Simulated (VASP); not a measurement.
# Mg3Si4H2O12 (Talc) with PBEsol: from relaxation to properties, part 2 of 7

Aim: relax Mg3Si4H2O12 (Talc), then compute properties on the relaxed cell. The start is a cell from a database of measured crystal structures.

VASP 6.6.1; PBEsol; plane waves and PAW (Mg, Si, H, O).

Still holding for the runs below: The bonds form layers, held to each other by dispersion, which PBEsol lacks, so the spacing between them is unreliable.

So far: Set-up; Full relaxation (PBEsol).

### Step 2. Full relaxation (PBEsol) (continued)

The steps of the relaxation (22 of 54):

| step | energy less that of the first step (eV) | largest force (eV/Å) | pressure (GPa) | volume (Å³) |
| --- | --- | --- | --- | --- |
| 1 | 0.0000 | 10.2693 | 6.56 | 226.89 |
| 4 | 1.8634 | 7.1692 | -2.87 | 232.90 |
| 6 | -1.1024 | 0.8983 | 1.84 | 228.39 |
| 9 | -1.1185 | 0.6037 | -1.29 | 232.23 |
| 11 | -1.1370 | 0.3270 | -0.72 | 231.36 |
| 14 | -1.1481 | 0.1985 | 0.05 | 230.63 |
| 16 | -1.1498 | 0.0958 | -0.03 | 230.61 |
| 19 | -1.1542 | 0.0652 | 0.00 | 230.43 |
| 21 | -1.1544 | 0.0360 | -0.01 | 230.41 |
| 24 | -1.1547 | 0.0324 | 0.07 | 230.38 |
| 26 | -1.1549 | 0.0700 | 0.06 | 230.48 |
| 29 | -1.1551 | 0.0375 | 0.01 | 230.62 |
| 31 | -1.1554 | 0.0598 | -0.11 | 230.84 |
| 34 | -1.1559 | 0.0272 | 0.01 | 230.93 |
| 36 | -1.1562 | 0.0317 | 0.11 | 231.00 |
| 39 | -1.1565 | 0.0394 | 0.17 | 231.26 |
| 41 | -1.1568 | 0.0354 | 0.01 | 231.61 |
| 44 | -1.1570 | 0.0338 | -0.10 | 231.86 |
| 46 | -1.1572 | 0.0234 | -0.05 | 231.89 |
| 49 | -1.1573 | 0.0151 | 0.06 | 231.85 |
| 51 | -1.1574 | 0.0194 | 0.01 | 231.95 |
| 54 | -1.1575 | 0.0094 | -0.01 | 232.04 |

| cell as run | before | after | change |
| --- | --- | --- | --- |
| a (Å) | 5.290 | 5.306 | +0.3 % |
| b (Å) | 5.291 | 5.306 | +0.3 % |
| c (Å) | 9.460 | 9.617 | +1.7 % |
| α (°) | 85.27 | 85.36 | +0.1 % |
| β (°) | 81.32 | 81.44 | +0.1 % |
| γ (°) | 60.10 | 60.07 | -0.0 % |
| volume (Å³/atom) | 10.80 | 11.05 | +2.3 % |

The atoms that moved most (Å, as changes of fractional coordinates times the final cell):

| atom | dx | dy | dz | length |
| --- | --- | --- | --- | --- |
| H9 | 0.013 | -0.016 | -0.089 | 0.091 |
| H8 | -0.013 | 0.016 | 0.089 | 0.091 |
| O19 | 0.010 | -0.023 | 0.038 | 0.046 |
| O18 | -0.010 | 0.023 | -0.038 | 0.046 |
| Si7 | -0.004 | -0.001 | 0.043 | 0.043 |
| Si6 | 0.004 | 0.001 | -0.043 | 0.043 |
| Si5 | -0.002 | 0.000 | 0.042 | 0.042 |
| Si4 | 0.002 | 0.000 | -0.042 | 0.042 |

Final coordinates:

```cif
data_structure
_symmetry_space_group_name_H-M 'P 1'
_symmetry_Int_Tables_number 1
_cell_length_a 5.3065
_cell_length_b 5.3063
_cell_length_c 9.6165
_cell_angle_alpha 85.360
_cell_angle_beta 81.441
_cell_angle_gamma 60.067
_cell_volume 232.04
loop_
_atom_site_label
_atom_site_type_symbol
_atom_site_fract_x
_atom_site_fract_y
_atom_site_fract_z
_atom_site_occupancy
Mg1 Mg 0.00000 0.00000 0.00000 1
Mg2 Mg 0.33276 0.33365 0.00008 1
Mg3 Mg 0.66724 0.66635 0.99992 1
Si4 Si 0.25878 0.99491 0.28649 1
Si5 Si 0.74122 0.00509 0.71351 1
Si6 Si 0.59176 0.32845 0.28656 1
Si7 Si 0.40824 0.67155 0.71344 1
H8 H 0.94339 0.66524 0.21233 1
H9 H 0.05661 0.33476 0.78767 1
O10 O 0.63616 0.33140 0.11489 1
O11 O 0.36384 0.66860 0.88511 1
O12 O 0.97125 0.66519 0.10999 1
O13 O 0.02875 0.33481 0.89001 1
O14 O 0.30404 0.99748 0.11485 1
O15 O 0.69596 0.00252 0.88515 1
O16 O 0.91010 0.13796 0.34450 1
O17 O 0.08990 0.86204 0.65550 1
O18 O 0.38737 0.18318 0.34538 1
O19 O 0.61263 0.81682 0.65462 1
O20 O 0.43278 0.66076 0.34511 1
O21 O 0.56722 0.33924 0.65489 1
```

A gap read on the k-mesh alone can miss the band edges.

This step gave:

```
electrons                       : 96
bands                           : 69
irreducible k-points            : 20
symmetry operations             : 2
free energy (TOTEN)             : -152.5967 eV
Fermi energy                    : 1.286 eV
pressure                        : -0.01135 GPa
metallic                        : no
valence top at k                : 0, 0, 0
conduction bottom at k          : 0, 0, 0
least direct gap at k           : 0, 0, 0
SCF cycles over all ionic steps : 334
gap on the k-mesh               : 5.225 eV
least direct gap on the k-mesh  : 5.225 eV
```

It ends with a largest force of 0.009 eV/Å and a pressure of -0.01 GPa. The volume lies +2.3 % from that of the database's start.

### Step 3. Second relaxation

A relaxation keeps the plane waves of the cell it began with, so it is repeated from the new cell, on a basis made for it.

File INCAR:

```
SYSTEM = Mg3Si4H2O12
PREC = Accurate
ENCUT = 520
EDIFF = 1E-06
NELM = 100
ISMEAR = 0
SIGMA = 0.05
LREAL = Auto
ALGO = Fast
GGA = PS
NBANDS = 69
LORBIT = 11
LWAVE = .FALSE.
LCHARG = .FALSE.
KPAR = 4
NCORE = 2
IBRION = 2
NSW = 60
ISIF = 3
EDIFFG = -0.01
```

File POSCAR:

```
Mg3Si4H2O12
1.0
    5.3064839953      0.0010325878     -0.0002659038
    2.6469146922      4.5990359472     -0.0012745897
    1.4316154895      0.0763460792      9.5090657160
Mg Si H O
3 4 2 12
Direct
    0.0000000000      0.0000000000      0.0000000000
    0.3327552629      0.3336483735      0.0000784433
    0.6672447371      0.6663516265      0.9999215567
    0.2587767864      0.9949074565      0.2864896943
    0.7412232136      0.0050925435      0.7135103057
    0.5917590999      0.3284500277      0.2865641775
    0.4082409001      0.6715499723      0.7134358225
    0.9433944591      0.6652383398      0.2123341176
    0.0566055409      0.3347616602      0.7876658824
    0.6361581501      0.3314004489      0.1148928442
    0.3638418499      0.6685995511      0.8851071558
    0.9712460305      0.6651873711      0.1099916313
    0.0287539695      0.3348126289      0.8900083687
    0.3040360138      0.9974795086      0.1148465574
    0.6959639862      0.0025204914      0.8851534426
    0.9101017047      0.1379583435      0.3445013154
    0.0898982953      0.8620416565      0.6554986846
    0.3873669884      0.1831762006      0.3453819710
    0.6126330116      0.8168237994      0.6546180290
    0.4327834380      0.6607620031      0.3451108651
    0.5672165620      0.3392379969      0.6548891349
```

File KPOINTS:

```
Automatic mesh
0
Gamma
4 4 2
0 0 0
```

Potentials, in the order of the species: Mg, Si, H and O (PBE family, release 64).

Run with:

```sh
$ mpirun -np 8 vasp_std
```

Log:

```text
[banner, memory and clock lines left out]
running    8 mpi-ranks, on    1 nodes
 distrk:  each k-point on    2 cores,    4 groups
 distr:  one band on    2 cores,    1 groups

 POSCAR found type information on POSCAR MgSiH O
 POSCAR found :  4 types and      21 ions
 [... a notice as in an earlier step ...]

 LDA part: xc-table for (Slater+PW92), standard interpolation
 POSCAR, INCAR and KPOINTS ok, starting setup
 FFT: planning ... GRIDC
 FFT: planning ... GRID_SOFT
 FFT: planning ... GRID
 WAVECAR not read
 entering main loop
       N       E                     dE             d eps       ncg     rms          rms(c)
DAV:   1     0.523657301324E+03    0.52366E+03   -0.49554E+04  2848   0.128E+03
DAV:   2    -0.129815105453E+03   -0.65347E+03   -0.63217E+03  3371   0.294E+02
DAV:   3    -0.169653013740E+03   -0.39838E+02   -0.39597E+02  3472   0.749E+01
DAV:   4    -0.170135496298E+03   -0.48248E+00   -0.48158E+00  3416   0.904E+00
DAV:   5    -0.170143265145E+03   -0.77688E-02   -0.77639E-02  3448   0.111E+00    0.310E+01
RMM:   6    -0.152653774478E+03    0.17489E+02   -0.56595E+01  2760   0.249E+01    0.127E+01
RMM:   7    -0.152726350738E+03   -0.72576E-01   -0.48675E+00  2760   0.687E+00    0.653E+00
RMM:   8    -0.152596762200E+03    0.12959E+00   -0.55322E-01  2760   0.344E+00    0.106E+00
RMM:   9    -0.152598203831E+03   -0.14416E-02   -0.11197E-01  2760   0.126E+00    0.491E-01
RMM:  10    -0.152607879969E+03   -0.96761E-02   -0.60569E-02  2760   0.816E-01    0.431E-01
RMM:  11    -0.152604896232E+03    0.29837E-02   -0.12558E-02  2760   0.419E-01    0.341E-02
RMM:  12    -0.152605243999E+03   -0.34777E-03   -0.25442E-03  2760   0.193E-01    0.539E-02
RMM:  13    -0.152605265925E+03   -0.21927E-04   -0.46886E-04  2806   0.691E-02    0.107E-02
RMM:  14    -0.152605280484E+03   -0.14559E-04   -0.11201E-04  2938   0.299E-02    0.798E-03
RMM:  15    -0.152605283526E+03   -0.30417E-05   -0.12866E-05  2744   0.134E-02    0.116E-02
RMM:  16    -0.152605281543E+03    0.19836E-05   -0.14403E-05  2760   0.130E-02    0.328E-03
RMM:  17    -0.152605281709E+03   -0.16632E-06   -0.16044E-06  1884   0.458E-03
   1 F= -.15260528E+03 E0= -.15260528E+03  d E =-.152605E+03
 curvature:   0.00 expect dE= 0.000E+00 dE for cont linesearch  0.000E+00
 trial: gam= 0.00000 g(F)=  0.454E-04 g(S)=  0.111E-04 ort = 0.000E+00 (trialstep = 0.100E+01)
 search vector abs. value=  0.565E-04
 bond charge predicted
       N       E                     dE             d eps       ncg     rms          rms(c)
DAV:   1    -0.152605301145E+03   -0.19602E-04   -0.91349E-03  3114   0.407E-01    0.426E-02
RMM:   2    -0.152605298949E+03    0.21953E-05   -0.23101E-04  2760   0.621E-02    0.170E-02
RMM:   3    -0.152605296772E+03    0.21774E-05   -0.26393E-05  2760   0.215E-02    0.659E-03
RMM:   4    -0.152605296159E+03    0.61339E-06   -0.26844E-06  1937   0.703E-03
   2 F= -.15260530E+03 E0= -.15260530E+03  d E =-.144497E-04
[...]
3 F= -.15260530E+03 E0= -.15260530E+03  d E =-.188184E-04
 curvature:  -0.35 expect dE=-0.161E-04 dE for cont linesearch -0.169E-07
 trial: gam= 0.85212 g(F)=  0.354E-04 g(S)=  0.111E-04 ort =-0.166E-05 (trialstep = 0.626E+00)
 search vector abs. value=  0.847E-04
 bond charge predicted
       N       E                     dE             d eps       ncg     rms          rms(c)
DAV:   1    -0.152605316222E+03   -0.15372E-04   -0.63027E-03  3032   0.336E-01    0.195E-02
RMM:   2    -0.152605323180E+03   -0.69581E-05   -0.11943E-04  2760   0.450E-02    0.947E-03
RMM:   3    -0.152605321912E+03    0.12685E-05   -0.82009E-06  2726   0.128E-02    0.486E-03
RMM:   4    -0.152605321400E+03    0.51191E-06   -0.23929E-06  1836   0.617E-03
   4 F= -.15260532E+03 E0= -.15260532E+03  d E =-.208724E-04
 trial-energy change:   -0.000021  1 .order   -0.000021   -0.000028   -0.000013
 step:   1.1936(harm=  1.1936)  dis= 0.00077  next Energy=  -152.605327 (dE=-0.269E-04)
 reached required accuracy - stopping structural energy minimisation
```

Elapsed: 2.2 min, on 8 MPI ranks of Intel Xeon Platinum 8259CL at 2.50GHz (Skylake/Cascade Lake), shared host; peak memory 2.6 GiB.

OUTCAR, selected parts (step 3):

```text
  LATTYP: Found a triclinic cell.
 ALAT       =    15.3456950517
 B/A-ratio  =     0.3457962695
 C/A-ratio  =     1.2773999587
 COS(alpha) =     0.0103880749
 COS(beta)  =     0.6105089757
 COS(gamma) =     0.7848534712

The static configuration has the point symmetry S_2 .

 Found     20 irreducible k-points:

   dimension x,y,z NGX =    40 NGY =   40 NGZ =   72
   dimension x,y,z NGXF=    80 NGYF=   80 NGZF=  144

   ENCUT  =  520.0 eV  38.22 Ry    6.18 a.u.   9.87  9.87 17.88*2*pi/ulx,y,z

   NELECT =      96.0000    total number of electrons

 E-fermi :   1.2855

 k-point     1 :       0.0000    0.0000    0.0000
  band No.  band energies     occupation
    ...
     44       0.6042      2.00000
     45       1.0417      2.00000
     46       1.0494      2.00000
     47       1.0536      2.00000
     48       1.0707      2.00000
     49       6.2966      0.00000
     50       7.7467      0.00000
     51       9.2138      0.00000
     52       9.3184      0.00000
     53       9.9267      0.00000
    ...

 k-point     2 :       0.2500    0.0000   -0.0000
  band No.  band energies     occupation
    ...
     44       0.6336      2.00000
     45       0.6748      2.00000
     46       0.7092      2.00000
     47       0.7626      2.00000
     48       1.0123      2.00000
     49       7.1324      0.00000
     50       8.2781      0.00000
     51       9.5278      0.00000
     52       9.6268      0.00000
     53      10.1982      0.00000
    ...

  Total        0.0281808      0.0436611      0.0384955      0.0161182     -0.0085625      0.0014759
  in kB        0.1946026      0.3015019      0.2658310      0.1113041     -0.0591284      0.0101918
  external PRESSURE =       0.2539785 kB  Pullay stress =       0.0000000 kB

  energy-cutoff  :      520.00
  volume of cell :      232.01
      direct lattice vectors                 reciprocal lattice vectors
     5.306233591  0.001324041 -0.000109141     0.188484099 -0.108502679 -0.027516914
     2.647042393  4.598676325 -0.001573630    -0.000054303  0.217484546 -0.001721653
     1.431833171  0.075636384  9.509461543     0.000002154  0.000034744  0.105157824

 POSITION                                       TOTAL-FORCE (eV/Angst)
 -----------------------------------------------------------------------------------
      1.43183      0.07564      9.50946         0.000000      0.000000      0.000000
      2.64896      1.53488      0.00021        -0.000532      0.000416     -0.000802
      6.73615      3.14076      9.50757         0.000532     -0.000416      0.000802
      4.41707      4.59726      2.72241        -0.003692      0.002217     -0.004759
      4.96804      0.07838      6.78537         0.003692     -0.002217      0.004759
      4.41946      1.53292      2.72436         0.001192     -0.001508     -0.006160
      4.96565      3.14272      6.78342        -0.001192      0.001508      0.006160
      7.07124      3.07651      2.01816         0.004412      0.000124     -0.003653
      2.31387      1.59913      7.48962        -0.004412     -0.000124      0.003653
      4.41666      1.53376      1.09191        -0.001418     -0.000099     -0.000756
      4.96845      3.14188      8.41587         0.001418      0.000099      0.000756
      7.07206      3.06872      1.04489         0.000195      0.001596      0.004624
      2.31305      1.60692      8.46289        -0.000195     -0.001596     -0.004624
      4.41839      4.59596      1.09043        -0.000043      0.001018     -0.003836
      4.96672      0.07967      8.41735         0.000043     -0.001018      0.003836
      5.68759      0.66155      3.27558        -0.002128      0.000038     -0.003651
      3.69752      4.01409      6.23220         0.002128     -0.000038      0.003651
      3.03483      0.86894      3.28361        -0.001430     -0.000300     -0.000874
      6.35028      3.80670      6.22417         0.001430      0.000300      0.000874
      4.53959      3.06542      3.27996        -0.000029     -0.001196     -0.001192
      4.84552      1.61022      6.22782         0.000029      0.001196      0.001192
 -----------------------------------------------------------------------------------
    total drift:                               -0.000000     -0.000000     -0.000000

  FREE ENERGIE OF THE ION-ELECTRON SYSTEM (eV)
  ---------------------------------------------------
  free  energy   TOTEN  =      -152.6053213996 eV

  energy  without entropy=     -152.6053213996  energy(sigma->0) =     -152.60532140

 total charge
# of ion       s       p       d       tot
------------------------------------------
    1        0.143   0.175   0.077   0.395
    2        0.143   0.176   0.078   0.396
    3        0.143   0.176   0.078   0.396
    4        0.650   0.989   0.000   1.639
    5        0.650   0.989   0.000   1.639
    6        0.650   0.988   0.000   1.638
    7        0.650   0.988   0.000   1.638
    8        0.610   0.122   0.000   0.733
    9        0.610   0.122   0.000   0.733
   10        1.546   3.616   0.000   5.162
   11        1.546   3.616   0.000   5.162
   12        1.543   3.620   0.000   5.163
   13        1.543   3.620   0.000   5.163
   14        1.546   3.616   0.000   5.162
   15        1.546   3.616   0.000   5.162
   16        1.545   3.658   0.000   5.204
   17        1.545   3.658   0.000   5.204
   18        1.545   3.657   0.000   5.203
   19        1.545   3.657   0.000   5.203
   20        1.545   3.658   0.000   5.203
   21        1.545   3.658   0.000   5.203
--------------------------------------------------
tot         22.793  48.374   0.233  71.399

[... 3 parts as in an earlier step ...]

[... 7 further parts left out ...]
```

Little changed from the start: no atom moved by 0.005 Å and no cell edge by 0.1 %.

Numbers from this step:

* free energy (TOTEN): -152.6053 eV
* pressure: 0.02540 GPa
* SCF cycles over all ionic steps: 28
* gap on the k-mesh: 5.226 eV
* least direct gap on the k-mesh: 5.226 eV

It ends with a largest force of 0.006 eV/Å and a pressure of 0.03 GPa. The volume moved by only 0.01 %, so the volume is settled.

[end of part 2 of 7]

[Lines on the potential files, build, host, timing and source positions are cut from VASP's logs without a mark.]

[Logs are printed without paths, hosts, clocks, repeated set-up lines and the standing remarks that a program may print on its own settings, such as how far it seeks lower states.]

[Hosts, paths, dates, database ids (printed as entryN), source tags and the programs' standing remarks are cut or masked in the printed files.]

[A measured line is paired with the nearest computed mode of its activity, which favours agreement.]

[In band tables of VASP the shares of atoms and orbitals are scaled to a sum of 1 inside the atoms' spheres.]
